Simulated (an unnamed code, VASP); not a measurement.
**KI: VASP beside the unnamed code**

Wanted: the spread between two codes on one cell, functional and k mesh. The cell is taken from a series of runs on this material, whose earlier steps may have relaxed, scaled, displaced or heated it; both programs get it as it stands.

Main program and level: unnamed code; plane waves, with VASP 6.6.1 beside it; PBE.

**1. Starting point**

The structure is cubic, space group Fm-3m (No. 225). The conventional cell has a = 7.066 Å, b = 7.066 Å, c = 7.066 Å, α = 90.00°, β = 90.00°, γ = 90.00°. K has 6 I at 3.53 Å nearest. I has 6 K at 3.53 Å nearest. Farther neighbours and most contacts between anions are not listed.

Coordinates:

```
K I
1.0
     0.00000    3.53277    3.53277
     3.53277    0.00000    3.53277
     3.53277    3.53277    0.00000
K I
1 1
Direct
  0.00000 0.00000 0.00000
  0.50000 0.50000 0.50000
```

**2. VASP: dielectric response, PBE**

The response to a field tests empty states and converges slowly with the mesh.

Lines of VASP's logs that name or quote its potential files are left out.

The input, INCAR:

```
SYSTEM = KI
PREC = Accurate
ENCUT = 400
EDIFF = 1E-08
NELM = 120
ISMEAR = 0
SIGMA = 0.01
LREAL = .FALSE.
ALGO = Normal
GGA = PE
NBANDS = 14
LORBIT = 11
LWAVE = .FALSE.
LCHARG = .FALSE.
ISIF = 2
LEPSILON = .TRUE.
LASPH = .TRUE.
GGA_COMPAT = .FALSE.
EFERMI = MIDGAP
```

The input, POSCAR:

```
KI
1.0
    0.0000000000      3.5327750000      3.5327750000
    3.5327750000      0.0000000000      3.5327750000
    3.5327750000      3.5327750000      0.0000000000
K I
1 1
Direct
    0.0000000000      0.0000000000      0.0000000000
    0.5000000000      0.5000000000      0.5000000000
```

The input, KPOINTS:

```
Automatic mesh
0
Gamma
6 6 6
0 0 0
```

The projector-augmented-wave data sets are K_sv and I (PBE family, release 64).

Started as:

```console
$ mpirun -np 1 vasp_std
```

Numbers of over 12 decimals in the logs are rounded to 6 here.

What it wrote:

```text
[banner, memory and clock lines left out]
running    1 mpi-ranks, on    1 nodes
 distrk:  each k-point on    1 cores,    1 groups
 distr:  one band on    1 cores,    1 groups

 POSCAR found type information on POSCAR K I
 POSCAR found :  2 types and       2 ions
 LDA part: xc-table for (Slater+PW92), standard interpolation
 POSCAR, INCAR and KPOINTS ok, starting setup
 FFT: planning ... GRIDC
 FFT: planning ... GRID_SOFT
 FFT: planning ... GRID
 WAVECAR not read
 entering main loop
       N       E                     dE             d eps       ncg     rms          rms(c)
DAV:   1     0.728677582330E+02    0.72868E+02   -0.57141E+03   448   0.792E+02
DAV:   2    -0.119979503478E+01   -0.74068E+02   -0.71060E+02   550   0.198E+02
DAV:   3    -0.543608938647E+01   -0.42363E+01   -0.42204E+01   646   0.424E+01
DAV:   4    -0.563442004909E+01   -0.19833E+00   -0.19828E+00   670   0.812E+00
DAV:   5    -0.563717431377E+01   -0.27543E-02   -0.27542E-02   638   0.804E-01    0.308E+00
DAV:   6    -0.555446556044E+01    0.82709E-01   -0.10563E-01   538   0.189E+00    0.221E+00
DAV:   7    -0.555045306227E+01    0.40125E-02   -0.12341E-01   580   0.178E+00    0.794E-01
DAV:   8    -0.555555544132E+01   -0.51024E-02   -0.13105E-02   498   0.743E-01    0.114E-01
DAV:   9    -0.555607413310E+01   -0.51869E-03   -0.95263E-04   592   0.184E-01    0.768E-02
DAV:  10    -0.555621413359E+01   -0.14000E-03   -0.13218E-04   514   0.651E-02    0.203E-02
DAV:  11    -0.555625707719E+01   -0.42944E-04   -0.56314E-05   460   0.449E-02    0.154E-02
DAV:  12    -0.555625732987E+01   -0.25268E-06   -0.32785E-06   598   0.144E-02    0.100E-02
DAV:  13    -0.555625748616E+01   -0.15629E-06   -0.33966E-07   472   0.324E-03    0.434E-03
DAV:  14    -0.555625769702E+01   -0.21086E-06   -0.31377E-07   496   0.278E-03    0.973E-04
DAV:  15    -0.555625760066E+01    0.96353E-07   -0.22620E-08   524   0.106E-03    0.799E-04
DAV:  16    -0.555625762863E+01   -0.27970E-07   -0.11906E-09   350   0.196E-04    0.293E-04
DAV:  17    -0.555625764480E+01   -0.16166E-07   -0.68316E-10   242   0.151E-04    0.260E-05
DAV:  18    -0.555625764332E+01    0.14766E-08   -0.76461E-11   224   0.637E-05
   1 F= -.55562576E+01 E0= -.55562576E+01  d E =0.000000E+00
 Linear response reoptimize wavefunctions to high precision
DAV:   1    -0.555625764363E+01   -0.30923E-09   -0.17300E-11   224   0.296E-05
DAV:   2    -0.555625764357E+01    0.61391E-10   -0.77831E-12   224   0.156E-05
 Linear response G [H, r] |phi>, progress :
  Direction:   1
       N       E                     dE             d eps       ncg     rms
RMM:   1    -0.619146676145E+02   -0.61915E+02    0.38368E+02   875   0.942E+01
RMM:   2    -0.612915331242E+02    0.62313E+00   -0.72627E+00   866   0.198E+01
RMM:   3    -0.617675286393E+02   -0.47600E+00   -0.23578E+00  1037   0.639E+00
RMM:   4    -0.618354213544E+02   -0.67893E-01   -0.73397E-01  1042   0.225E+00
RMM:   5    -0.618512882964E+02   -0.15867E-01   -0.19521E-01  1044   0.103E+00
RMM:   6    -0.618526272091E+02   -0.13389E-02   -0.53620E-02  1059   0.475E-01
RMM:   7    -0.618542936569E+02   -0.16664E-02   -0.14283E-01  1062   0.231E-01
RMM:   8    -0.618547589803E+02   -0.46532E-03   -0.32039E-02  1059   0.109E-01
RMM:   9    -0.618548484664E+02   -0.89486E-04   -0.21947E-02  1040   0.519E-02
RMM:  10    -0.618548861998E+02   -0.37733E-04   -0.25081E-03  1035   0.253E-02
RMM:  11    -0.618548993530E+02   -0.13153E-04   -0.22985E-03  1015   0.128E-02
RMM:  12    -0.618549033712E+02   -0.40182E-05    0.18542E-03   987   0.702E-03
RMM:  13    -0.618549058695E+02   -0.24983E-05    0.11545E-03   958   0.401E-03
RMM:  14    -0.618549061301E+02   -0.26068E-06    0.16041E-03   917   0.247E-03
RMM:  15    -0.618549068386E+02   -0.70848E-06    0.15836E-03   817   0.163E-03
RMM:  16    -0.618549067258E+02    0.11284E-06    0.16783E-03   719   0.117E-03
RMM:  17    -0.618549070198E+02   -0.29401E-06    0.16614E-03   633   0.917E-04
RMM:  18    -0.618549069048E+02    0.11501E-06    0.16855E-03   603   0.777E-04
RMM:  19    -0.618549070141E+02   -0.10933E-06    0.16921E-03   566   0.703E-04
RMM:  20    -0.618549067579E+02    0.25624E-06    0.16725E-03   547   0.661E-04
RMM:  21    -0.618549069177E+02   -0.15983E-06    0.16575E-03   522   0.632E-04
RMM:  22    -0.618549068443E+02    0.73379E-07    0.16977E-03   507   0.612E-04
RMM:  23    -0.618549070322E+02   -0.18784E-06    0.16962E-03   479   0.603E-04
 Linear response G [H, r] |phi>, progress :
  Direction:   2
       N       E                     dE             d eps       ncg     rms
RMM:   1    -0.600681459860E+02   -0.60068E+02    0.40130E+02   873   0.955E+01
RMM:   2    -0.599842409184E+02    0.83905E-01   -0.73975E+00   862   0.201E+01
RMM:   3    -0.603367000974E+02   -0.35246E+00   -0.17955E+00  1028   0.607E+00
RMM:   4    -0.603733798078E+02   -0.36680E-01   -0.43230E-01  1034   0.197E+00
RMM:   5    -0.603843565668E+02   -0.10977E-01   -0.96320E-02  1044   0.855E-01
[...]
RMM:   2    -0.591218585449E+00   -0.22894E-01   -0.75340E-02   969   0.978E-01
RMM:   3    -0.595570427634E+00   -0.43518E-02   -0.11650E-02  1036   0.344E-01
RMM:   4    -0.596283889312E+00   -0.71346E-03   -0.17747E-03  1053   0.116E-01
RMM:   5    -0.596386617499E+00   -0.10273E-03   -0.31809E-04  1061   0.454E-02
[...]
RMM:   5    -0.453871804216E+00   -0.93741E-04   -0.30801E-04  1009   0.412E-02
RMM:   6    -0.453890568789E+00   -0.18765E-04   -0.42812E-05   980   0.185E-02
RMM:   7    -0.453894797186E+00   -0.42284E-05    0.13518E-04   940   0.795E-03
RMM:   8    -0.453895459370E+00   -0.66218E-06   -0.17293E-04   930   0.382E-03
RMM:   9    -0.453895629341E+00   -0.16997E-06    0.38323E-05   880   0.151E-03
RMM:  10    -0.453895651042E+00   -0.21701E-07   -0.33928E-05   867   0.741E-04
RMM:  11    -0.453895658652E+00   -0.76096E-08    0.88330E-06   788   0.305E-04
RMM:  12    -0.453895659193E+00   -0.54084E-09   -0.62142E-06   700   0.162E-04
RMM:  13    -0.453895659697E+00   -0.50468E-09    0.18315E-06   634   0.855E-05
RMM:  14    -0.453895660114E+00   -0.41694E-09   -0.12206E-06   576   0.584E-05
RMM:  15    -0.453895659752E+00    0.36259E-09    0.32124E-07   496   0.443E-05
RMM:  16    -0.453895659762E+00   -0.98809E-11   -0.66218E-09   439   0.414E-05
 change of polarisation eV/A/(eV/A) component  3 :     0.081    -0.110     0.908
 dielectric tensor                  component  3 :     0.166    -0.226     2.863
 Linear response to external field, progress :
  Direction:   1
       N       E                     dE             d eps       ncg     rms          rms(c)
RMM:   1    -0.515231126696E+00   -0.51523E+00   -0.92715E-01  1861   0.329E+00
RMM:   2    -0.533216077921E+00   -0.17985E-01   -0.64548E-02  1740   0.895E-01    0.177E+00
RMM:   3    -0.476804903133E+00    0.56411E-01   -0.79694E-02  1500   0.135E+00    0.844E-01
RMM:   4    -0.502348354281E+00   -0.25543E-01   -0.79373E-02  1552   0.125E+00    0.196E-01
RMM:   5    -0.529081927490E+00   -0.26734E-01   -0.10567E-02  1714   0.456E-01    0.774E-02
RMM:   6    -0.532371002459E+00   -0.32891E-02   -0.34703E-03  1892   0.188E-01    0.363E-02
RMM:   7    -0.534726974270E+00   -0.23560E-02   -0.76886E-04  1790   0.760E-02    0.238E-02
RMM:   8    -0.535310141192E+00   -0.58317E-03   -0.10931E-04  1794   0.359E-02    0.870E-03
RMM:   9    -0.535448353078E+00   -0.13821E-03   -0.51284E-05  2034   0.161E-02    0.520E-03
RMM:  10    -0.535466767103E+00   -0.18414E-04    0.83007E-05  1940   0.707E-03    0.449E-03
RMM:  11    -0.535466030410E+00    0.73669E-06    0.37720E-05  1798   0.405E-03    0.150E-03
RMM:  12    -0.535463193791E+00    0.28366E-05    0.26898E-05  1976   0.186E-03    0.684E-04
RMM:  13    -0.535461334936E+00    0.18589E-05    0.11321E-05  1976   0.867E-04    0.162E-04
RMM:  14    -0.535459994070E+00    0.13409E-05    0.84689E-06  1983   0.415E-04    0.402E-05
RMM:  15    -0.535460318380E+00   -0.32431E-06    0.38986E-06  1609   0.176E-04    0.293E-05
RMM:  16    -0.535459859634E+00    0.45875E-06    0.23750E-06  1312   0.101E-04    0.896E-06
 change of polarisation eV/A/(eV/A) component  1 :     0.914     0.140     0.046
 dielectric tensor                  component  1 :     2.875     0.288     0.094
 Linear response to external field, progress :
  Direction:   2
       N       E                     dE             d eps       ncg     rms          rms(c)
RMM:   1    -0.515216335261E+00   -0.51522E+00   -0.92700E-01  1871   0.330E+00
RMM:   2    -0.533239278372E+00   -0.18023E-01   -0.64541E-02  1760   0.904E-01    0.177E+00
RMM:   3    -0.476794268134E+00    0.56445E-01   -0.79365E-02  1516   0.135E+00    0.843E-01
RMM:   4    -0.502366799637E+00   -0.25573E-01   -0.79596E-02  1562   0.126E+00    0.196E-01
RMM:   5    -0.529075496069E+00   -0.26709E-01   -0.10610E-02  1733   0.459E-01    0.765E-02
RMM:   6    -0.532399989674E+00   -0.33245E-02   -0.34852E-03  1912   0.191E-01    0.361E-02
RMM:   7    -0.534738176035E+00   -0.23382E-02   -0.78009E-04  1809   0.769E-02    0.237E-02
RMM:   8    -0.535311379349E+00   -0.57320E-03   -0.28657E-04  1814   0.364E-02    0.895E-03
RMM:   9    -0.535453037693E+00   -0.14166E-03   -0.94172E-05  2045   0.165E-02    0.510E-03
RMM:  10    -0.535470229546E+00   -0.17192E-04    0.28996E-05  1953   0.726E-03    0.442E-03
RMM:  11    -0.535468786462E+00    0.14431E-05    0.11361E-05  1806   0.420E-03    0.190E-03
RMM:  12    -0.535464018882E+00    0.47676E-05    0.10679E-05  1964   0.200E-03    0.650E-04
RMM:  13    -0.535461867405E+00    0.21515E-05    0.57675E-06  2017   0.933E-04    0.198E-04
RMM:  14    -0.535460151315E+00    0.17161E-05    0.46318E-06  1979   0.441E-04    0.424E-05
RMM:  15    -0.535460570411E+00   -0.41910E-06    0.24674E-06  1667   0.194E-04    0.261E-05
RMM:  16    -0.535459811653E+00    0.75876E-06    0.14145E-06  1356   0.111E-04    0.923E-06
 change of polarisation eV/A/(eV/A) component  2 :     0.108     0.914    -0.044
 dielectric tensor                  component  2 :     0.222     2.875    -0.090
 Linear response to external field, progress :
  Direction:   3
       N       E                     dE             d eps       ncg     rms          rms(c)
RMM:   1    -0.515210360349E+00   -0.51521E+00   -0.92694E-01  1868   0.330E+00
RMM:   2    -0.533229544964E+00   -0.18019E-01   -0.64464E-02  1758   0.902E-01    0.177E+00
RMM:   3    -0.476803820261E+00    0.56426E-01   -0.79476E-02  1518   0.135E+00    0.843E-01
RMM:   4    -0.502367614646E+00   -0.25564E-01   -0.79594E-02  1561   0.126E+00    0.196E-01
RMM:   5    -0.529082510442E+00   -0.26715E-01   -0.10587E-02  1729   0.458E-01    0.766E-02
RMM:   6    -0.532393508192E+00   -0.33110E-02   -0.34782E-03  1910   0.191E-01    0.361E-02
RMM:   7    -0.534736008164E+00   -0.23425E-02   -0.77625E-04  1799   0.768E-02    0.237E-02
RMM:   8    -0.535310916611E+00   -0.57491E-03   -0.27618E-04  1812   0.364E-02    0.875E-03
RMM:   9    -0.535452259353E+00   -0.14134E-03   -0.71838E-05  2044   0.164E-02    0.512E-03
RMM:  10    -0.535469204824E+00   -0.16945E-04    0.30297E-05  1962   0.724E-03    0.450E-03
RMM:  11    -0.535468165850E+00    0.10390E-05    0.13777E-05  1803   0.423E-03    0.197E-03
RMM:  12    -0.535463751600E+00    0.44142E-05    0.15770E-05  1956   0.200E-03    0.635E-04
RMM:  13    -0.535461781449E+00    0.19702E-05    0.70851E-06  2013   0.933E-04    0.204E-04
RMM:  14    -0.535460090049E+00    0.16914E-05    0.60305E-06  1961   0.448E-04    0.447E-05
RMM:  15    -0.535460353894E+00   -0.26384E-06    0.30481E-06  1655   0.198E-04    0.237E-05
RMM:  16    -0.535459874929E+00    0.47896E-06    0.16852E-06  1326   0.111E-04    0.531E-06
 change of polarisation eV/A/(eV/A) component  3 :     0.002     0.042     0.914
 dielectric tensor                  component  3 :     0.003     0.086     2.875
 Born effective charges drift removed
```

Hardware: 1 MPI rank of AMD EPYC 9B14 (Zen 4), shared host.

Parts of OUTCAR (step 2):

```text
ion  position               nearest neighbor table
   1  0.000  0.000  0.000-   2 3.53   2 3.53   2 3.53   2 3.53   2 3.53   2 3.53
   2  0.500  0.500  0.500-   1 3.53   1 3.53   1 3.53   1 3.53   1 3.53   1 3.53

  LATTYP: Found a face centered cubic cell.
 ALAT       =     7.0655500000

 Subroutine GETGRP returns: Found 48 space group operations
 (whereof 48 operations were pure point group operations)

The static configuration has the point symmetry O_h .

 Found     16 irreducible k-points:

   k-points           NKPTS =     16   k-points in BZ     NKDIM =     16   number of bands    NBANDS=     14

   dimension x,y,z NGX =    36 NGY =   36 NGZ =   36
   dimension x,y,z NGXF=    72 NGYF=   72 NGZF=   72

   ENCUT  =  400.0 eV  29.40 Ry    5.42 a.u.   8.15  8.15  8.15*2*pi/ulx,y,z

   NELECT =      16.0000    total number of electrons

 k-points in reciprocal lattice and weights: Automatic mesh
   0.00000000  0.00000000  0.00000000       0.005
   0.16666667  0.00000000  0.00000000       0.037
   0.33333333  0.00000000  0.00000000       0.037
   0.50000000  0.00000000  0.00000000       0.019
   0.16666667  0.16666667  0.00000000       0.028
   0.33333333  0.16666667  0.00000000       0.111
   0.50000000  0.16666667  0.00000000       0.111
  -0.33333333  0.16666667  0.00000000       0.111
  -0.16666667  0.16666667  0.00000000       0.056
[...]
-0.33333333  0.33333333  0.16666667       0.111
  -0.33333333  0.50000000  0.16666667       0.056

 average (electrostatic) potential at core
       1 -36.2004       2 -94.1612

  Total        0.3374791      0.3374791      0.3374791     -0.0000000     -0.0000000     -0.0000000
  in kB        6.1316799      6.1316799      6.1316799     -0.0000000     -0.0000000     -0.0000000
  external PRESSURE =       6.1316799 kB  Pullay stress =       0.0000000 kB

  energy-cutoff  :      400.00
  volume of cell :       88.18
      direct lattice vectors                 reciprocal lattice vectors
     0.000000000  3.532775000  3.532775000    -0.141531799  0.141531799  0.141531799
     3.532775000  0.000000000  3.532775000     0.141531799 -0.141531799  0.141531799
     3.532775000  3.532775000  0.000000000     0.141531799  0.141531799 -0.141531799

 POSITION                                       TOTAL-FORCE (eV/Angst)
 -----------------------------------------------------------------------------------
      0.00000      0.00000      0.00000         0.000000      0.000000      0.000000
      3.53277      3.53277      3.53277        -0.000000     -0.000000     -0.000000
 -----------------------------------------------------------------------------------
    total drift:                                0.000000      0.000000      0.000000

 MACROSCOPIC STATIC DIELECTRIC TENSOR (including local field effects in DFT)
 ------------------------------------------------------
           2.874610     0.000000     0.000000
           0.000000     2.874610    -0.000000
           0.000000     0.000000     2.874610
 ------------------------------------------------------

 PIEZOELECTRIC TENSOR (including local field effects)  for field in x, y, z        (C/m^2)
          XX          YY          ZZ          XY          YZ          ZX
  --------------------------------------------------------------------------------
  x     0.00000     0.00000     0.00000     0.00000     0.00000     0.00000
  y     0.00000     0.00000     0.00000     0.00000     0.00000     0.00000
  z     0.00000     0.00000     0.00000     0.00000     0.00000     0.00000

 BORN EFFECTIVE CHARGES (including local field effects) (in |e|, cummulative output)
 ---------------------------------------------------------------------------------
 ion    1
    1     1.14211     0.00000     0.00000
    2    -0.00000     1.14211     0.00000
    3     0.00000     0.00000     1.14211
 ion    2
    1    -1.14211    -0.00000     0.00000
    2     0.00000    -1.14211     0.00000
    3     0.00000     0.00000    -1.14211
```

(Continued in part 2 of 2.)

[Lines on the potential files, build, host, timing and source positions are cut from VASP's logs without a mark.]

[Logs are printed without paths, hosts, clocks, repeated set-up lines and the standing remarks that a program may print on its own settings, such as how far it seeks lower states.]

[Hosts, paths, dates, database ids (printed as entryN), source tags and the programs' standing remarks are cut or masked in the printed files.]

[VASP runs that did not converge can be left out without a line of their own.]
